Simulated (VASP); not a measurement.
# MgZn3S4 (P-43m) in VASP: single point with PBEsol

Aim: the single point of MgZn3S4 with PBEsol.

Program: VASP 6.6.1. These are calculated values, not measurements. Logs are shortened: lines on timing, memory, paths and dates and some standing lists are left out, and cuts for length are marked.

## (1) The cell of the first run

It takes space group P-43m (No. 215, cubic). The conventional cell has a = 5.430 Å, b = 5.430 Å, c = 5.430 Å, α = 90.00°, β = 90.00°, γ = 90.00°. Within 3.2 Å of Mg (site symmetry -43m) lie 4 S at 2.42 Å. Zn (site symmetry -42m) has 4 S at 2.33 Å within 3.1 Å. S (site symmetry 3m) has 3 Zn at 2.33 Å and 1 Mg at 2.42 Å within 3.1 Å.

## (2) Single point, PBEsol

Input file INCAR:

```
ALGO     = Normal         # electronic algorithm
EDIFF    = 1E-6           # SCF threshold, eV
ENCUT    = 600            # plane-wave cutoff, eV
GGA      = PS             # functional
GGA_COMPAT= F            
ISIF     = 2              # what is computed and relaxed
ISMEAR   = 0              # smearing method
LASPH    = T              # aspherical terms in the spheres
LCHARG   = F              # write CHGCAR
LREAL    = F              # projectors in reciprocal space
LWAVE    = F              # write WAVECAR
NBANDS   = 41             # bands
NELM     = 120            # most SCF steps
PREC     = Accurate       # precision mode
SIGMA    = 0.01           # smearing width, eV
```

Input file KPOINTS:

```
k-points
0
Gamma
  3 3 3
```

Input file POSCAR:

```
MgZn3S4
1.0
    5.4301332825      0.0000000000      0.0000000000
    0.0000000000      5.4301332825      0.0000000000
    0.0000000000      0.0000000000      5.4301332825
Mg Zn S
1 3 4
Direct
    0.5000000000      0.5000000000      0.5000000000
    0.0000000000      0.0000000000      0.5000000000
    0.0000000000      0.5000000000      0.0000000000
    0.5000000000      0.0000000000      0.0000000000
    0.7571720027      0.7571720027      0.2428279973
    0.7571720027      0.2428279973      0.7571720027
    0.2428279973      0.7571720027      0.7571720027
    0.2428279973      0.2428279973      0.2428279973
```

Potentials or basis: VASP PAW PBE potentials, release 64 (Mg, Zn, S).

Command:

```
$ cat potpaw_PBE.64/Mg/POTCAR potpaw_PBE.64/Zn/POTCAR potpaw_PBE.64/S/POTCAR > POTCAR
$ mpirun -np 1 vasp_std > vasp.out
```

OUTCAR:

```text
EDIFF = 1E-6
   ENCUT = 600
   GGA = PS
   ISIF = 2
   ISMEAR = 0
   LASPH = T
   LREAL = F
   NELM = 120
   PREC = Accurate

 ion  position               nearest neighbor table
   1  0.500  0.500  0.500-   5 2.42   6 2.42   7 2.42   8 2.42
   2  0.000  0.000  0.500-   5 2.33   6 2.33   7 2.33   8 2.33
   3  0.000  0.500  0.000-   5 2.33   6 2.33   7 2.33   8 2.33
   4  0.500  0.000  0.000-   5 2.33   6 2.33   7 2.33   8 2.33
   5  0.757  0.757  0.243-   2 2.33   3 2.33   4 2.33   1 2.42
   6  0.757  0.243  0.757-   2 2.33   3 2.33   4 2.33   1 2.42
   7  0.243  0.757  0.757-   2 2.33   3 2.33   4 2.33   1 2.42
   8  0.243  0.243  0.243-   2 2.33   3 2.33   4 2.33   1 2.42

  LATTYP: Found a simple cubic cell.
 ALAT       =     5.4301332825

  Lattice vectors:

 A1 = (   5.4301332825,   0.0000000000,   0.0000000000)
 A2 = (   0.0000000000,   5.4301332825,   0.0000000000)
 A3 = (   0.0000000000,   0.0000000000,   5.4301332825)

Analysis of symmetry for initial positions (statically):
=====================================================================
 Subroutine PRICEL returns:
 Original cell was already a primitive cell.

 Routine SETGRP: Setting up the symmetry group for a
 simple cubic supercell.

 Subroutine GETGRP returns: Found 24 space group operations
 (whereof 24 operations were pure point group operations)
 out of a pool of 48 trial point group operations.

The static configuration has the point symmetry T_d .

Analysis of symmetry for dynamics (positions and initial velocities):
=====================================================================
 Subroutine PRICEL returns:
 Original cell was already a primitive cell.

 Routine SETGRP: Setting up the symmetry group for a
 simple cubic supercell.

 Subroutine GETGRP returns: Found 24 space group operations
 (whereof 24 operations were pure point group operations)
 out of a pool of 48 trial point group operations.

The dynamic configuration has the point symmetry T_d .

 Subroutine INISYM returns: Found 24 space group operations
 (whereof 24 operations are pure point group operations),
 and found     1 'primitive' translations

----------------------------------------------------------------------------------------

                                     Primitive cell

  volume of cell :     160.1148

  direct lattice vectors                    reciprocal lattice vectors
     5.430133282  0.000000000  0.000000000     0.184157542  0.000000000  0.000000000
     0.000000000  5.430133282  0.000000000     0.000000000  0.184157542  0.000000000
     0.000000000  0.000000000  5.430133282     0.000000000  0.000000000  0.184157542

  length of vectors
     5.430133282  5.430133282  5.430133282     0.184157542  0.184157542  0.184157542

  position of ions in fractional coordinates (direct lattice)
     0.500000000  0.500000000  0.500000000
     0.000000000  0.000000000  0.500000000
     0.000000000  0.500000000  0.000000000
     0.500000000  0.000000000  0.000000000
     0.757172003  0.757172003  0.242827997
     0.757172003  0.242827997  0.757172003
     0.242827997  0.757172003  0.757172003
     0.242827997  0.242827997  0.242827997

  ion indices of the primitive-cell ions
   primitive index   ion index
                 1           1
                 2           2
                 3           3
                 4           4
                 5           5
                 6           6
                 7           7
                 8           8

----------------------------------------------------------------------------------------

 KPOINTS: k-points

Automatic generation of k-mesh.
 Grid dimensions read from file:
 generate k-points for:    3    3    3

 Generating k-lattice:

  Cartesian coordinates                     Fractional coordinates (reciprocal lattice)
     0.061385847  0.000000000  0.000000000     0.333333333  0.000000000  0.000000000
     0.000000000  0.061385847  0.000000000     0.000000000  0.333333333  0.000000000
     0.000000000  0.000000000  0.061385847     0.000000000  0.000000000  0.333333333

  Length of vectors
     0.061385847  0.061385847  0.061385847

  Shift w.r.t. Gamma in fractional coordinates (k-lattice)
     0.000000000  0.000000000  0.000000000

 Subroutine IBZKPT returns following result:
 ===========================================

 Found      4 irreducible k-points:

 Following reciprocal coordinates:
            Coordinates               Weight
  0.000000  0.000000  0.000000      1.000000
  0.333333  0.000000  0.000000      6.000000
  0.333333  0.333333  0.000000     12.000000
  0.333333  0.333333  0.333333      8.000000
   k-points           NKPTS =      4   k-points in BZ     NKDIM =      4   number of bands    NBANDS=     41
   number of dos      NEDOS =    301   number of ions     NIONS =      8
   total plane-waves  NPLWV = 110592
   dimension x,y,z NGX =    48 NGY =   48 NGZ =   48
   dimension x,y,z NGXF=    96 NGYF=   96 NGZF=   96
   ions per type =               1   3   4
   NGX,Y,Z   is equivalent  to a cutoff of  14.70, 14.70, 14.70 a.u.
   NGXF,Y,Z  is equivalent  to a cutoff of  29.39, 29.39, 29.39 a.u.
 SYSTEM =  unknown system
   PREC   = accura    normal or accurate (medium, high low for compatibility)
   ISTART =      0    job   : 0-new  1-cont  2-samecut
   ICHARG =      2    charge: 1-file 2-atom 10-const
   ISPIN  =      1    spin polarized calculation?
   LNONCOLLINEAR =      F non collinear calculations
   LSORBIT =      F    spin-orbit coupling
   LASPH  =      T    aspherical Exc in radial PAW
   ENCUT  =  600.0 eV  44.10 Ry    6.64 a.u.  10.85 10.85 10.85*2*pi/ulx,y,z
   NELM   =    120;   NELMIN=  2; NELMDL= -5     # of ELM steps
   EDIFF  = 0.1E-05   stopping-criterion for ELM
   LREAL  =      F    real-space projection
   EDIFFG = 0.1E-04   stopping-criterion for IOM
   NSW    =      0    number of steps for IOM
   IBRION =     -1    ionic relax: 0-MD 1-quasi-New 2-CG
   NFREE  =      0    steps in history (QN), initial steepest desc. (CG)
   ISIF   =      2    stress and relaxation
   ISYM   =      2    0-nonsym 1-usesym 2-fastsym
   POTIM  = 0.5000    time-step for ionic-motion
   TEBEG  =    0.0;   TEEND  =   0.0 temperature during run
   PSTRESS=    0.0 pullay stress
   NELECT =      62.0000    total number of electrons
   NUPDOWN=      -1.0000    fix difference up-down
   EMIN   =  10.00;   EMAX   =-10.00  energy-range for DOS
   EFERMI =   0.00;   METHOD = LEGACY
   ISMEAR =     0;   SIGMA  =   0.01  broadening in eV -4-tet -1-fermi 0-gaus
   EFERMI_NEDOS =   21; number of points for ismear=-14 and -15
   IALGO  =     38    algorithm
   IMIX   =      4    mixing-type and parameters
     AMIX     =   0.40;   BMIX     =  1.00
     AMIX_MAG =   1.60;   BMIX_MAG =  1.00
  volume/ion in A,a.u.               =      20.01       135.06
  Fermi-wavevector in a.u.,A,eV,Ry     =   1.193241  2.254899 19.372309  1.423825
  Thomas-Fermi vector in A             =   2.329260
   LORBIT       =      0    0 simple, 1 ext, 2 COOP (PROOUT), +10 PAW based schemes
   GGA     = PS    functional components
   LHFCALC =     F    Hartree Fock is set to
   AEXX    =    0.0000 exact exchange contribution
   IVDW    =     0    specifies the selected vdW correction
   LEPSILON=     F    determine dielectric tensor
   LRPA    =     F    only Hartree local field effects (RPA)
 non-spin polarized calculation
 Gauss-broadening in eV      SIGMA  =   0.01
  energy-cutoff  :      600.00
  volume of cell :      160.11
 maximum number of plane-waves:      5377
 NGX is ok and might be reduce to    48
   NGX = 21   NGY = 21   NGZ = 21

 number of electron      61.9999952 magnetization

 Free energy of the ion-electron system (eV)
  ---------------------------------------------------
  ext. energy  EPLUGINS =         0.00000000
  ---------------------------------------------------
  free energy    TOTEN  =       -31.58247705 eV

  energy without entropy =      -31.58247705  energy(sigma->0) =      -31.58247705

 E-fermi :   2.0487     XC(G=0):  -9.5983

 val. band max:        1.9520905548   @ k =   0.0000   0.0000   0.0000
 cond. band min:       4.2511271813   @ k =   0.0000   0.0000   0.0000
 fundamental gap:      2.2990366265
 Fermi energy:         2.0486949105

 k-point     1 :       0.0000    0.0000    0.0000
  band No.  band energies     occupation
      1     -10.8676      2.00000
      2      -9.6303      2.00000
      3      -9.6303      2.00000
      4      -9.6303      2.00000
      5      -4.1889      2.00000
      6      -4.1769      2.00000
[... 33 lines left out ...]
     40       8.6842      0.00000
     41       8.6842      0.00000

 k-point     2 :       0.3333    0.0000    0.0000
  band No.  band energies     occupation
      1     -10.6056      2.00000
      2      -9.9783      2.00000
      3      -9.6248      2.00000
      4      -9.6248      2.00000
      5      -4.2201      2.00000
      6      -4.1876      2.00000
[... 33 lines left out ...]
     40       9.6351      0.00000
     41       9.6351      0.00000

 k-point     3 :       0.3333    0.3333    0.0000
  band No.  band energies     occupation
      1     -10.3854      2.00000
      2      -9.9024      2.00000
      3      -9.8691      2.00000
      4      -9.7023      2.00000
      5      -4.1633      2.00000
      6      -4.1553      2.00000
[... 33 lines left out ...]
     40       8.9562      0.00000
     41       9.0161      0.00000

 k-point     4 :       0.3333    0.3333    0.3333
  band No.  band energies     occupation
      1     -10.2188      2.00000
      2      -9.8840      2.00000
      3      -9.8840      2.00000
      4      -9.8360      2.00000
      5      -4.1721      2.00000
      6      -4.1721      2.00000
[... 33 lines left out ...]
     40       9.0638      0.00000
     41       9.7792      0.00000

------------------------ aborting loop because EDIFF is reached ----------------------------------------

  FORCE on cell =-STRESS in cart. coord.  units (eV):
  Direction    XX          YY          ZZ          XY          YZ          ZX
  --------------------------------------------------------------------------------------
  -------------------------------------------------------------------------------------
  Total        0.1271711      0.1271711      0.1271711      0.0000000      0.0000000      0.0000000
  in kB        1.2725290      1.2725290      1.2725290      0.0000000      0.0000000      0.0000000
  external PRESSURE =       1.2725290 kB  Pullay stress =       0.0000000 kB

 VOLUME and BASIS-vectors are now :
 -----------------------------------------------------------------------------
  energy-cutoff  :      600.00
  volume of cell :      160.11
      direct lattice vectors                 reciprocal lattice vectors
     5.430133282  0.000000000  0.000000000     0.184157542  0.000000000  0.000000000
     0.000000000  5.430133282  0.000000000     0.000000000  0.184157542  0.000000000
     0.000000000  0.000000000  5.430133282     0.000000000  0.000000000  0.184157542

 POSITION                                       TOTAL-FORCE (eV/Angst)
 -----------------------------------------------------------------------------------
      2.71507      2.71507      2.71507         0.000000     -0.000000      0.000000
      0.00000      0.00000      2.71507         0.000000     -0.000000      0.000000
      0.00000      2.71507      0.00000         0.000000      0.000000      0.000000
      2.71507      0.00000      0.00000         0.000000     -0.000000      0.000000
      4.11154      4.11154      1.31859        -0.012251     -0.012251      0.012251
      4.11154      1.31859      4.11154        -0.012251      0.012251     -0.012251
      1.31859      4.11154      4.11154         0.012251     -0.012251     -0.012251
      1.31859      1.31859      1.31859         0.012251      0.012251      0.012251
 -----------------------------------------------------------------------------------
    total drift:                                0.000000      0.000000     -0.000000

  FREE ENERGIE OF THE ION-ELECTRON SYSTEM (eV)
  ---------------------------------------------------
  free  energy   TOTEN  =       -31.5824770545 eV

  energy  without entropy=      -31.5824770545  energy(sigma->0) =      -31.58247705
```

Wall time 82 s (1 thread of Intel Xeon 8481C, shared host); peak memory 0.32 GiB.

What came out:

```yaml
Free_energy: -31.5825 eV
Pressure: 0.1 GPa
Largest_force: 0.021 eV/Å
Band_gap_on_the_k_mesh: 2.30 eV
```

Forces on the atoms (eV/Å):
```
Mg   0.000  0.000  0.000
Zn   0.000  0.000  0.000
Zn   0.000  0.000  0.000
Zn   0.000  0.000  0.000
S   -0.012 -0.012  0.012
S   -0.012  0.012 -0.012
S    0.012 -0.012 -0.012
S    0.012  0.012  0.012
```

Levels at points of the mesh, in eV from the valence-band top:
| k point | band 27 | band 28 | band 29 | band 30 | band 31 | band 32 | band 33 | band 34 | band 35 | band 36 |
| --- | --- | --- | --- | --- | --- | --- | --- | --- | --- | --- |
| (0.00, 0.00, 0.00) | -2.00 | -2.00 | 0.00 | 0.00 | 0.00 | 2.30 | 3.29 | 3.29 | 3.29 | 4.02 |

Caveat: the PAW data sets were made with another functional, which shifts forces and pressure a little.
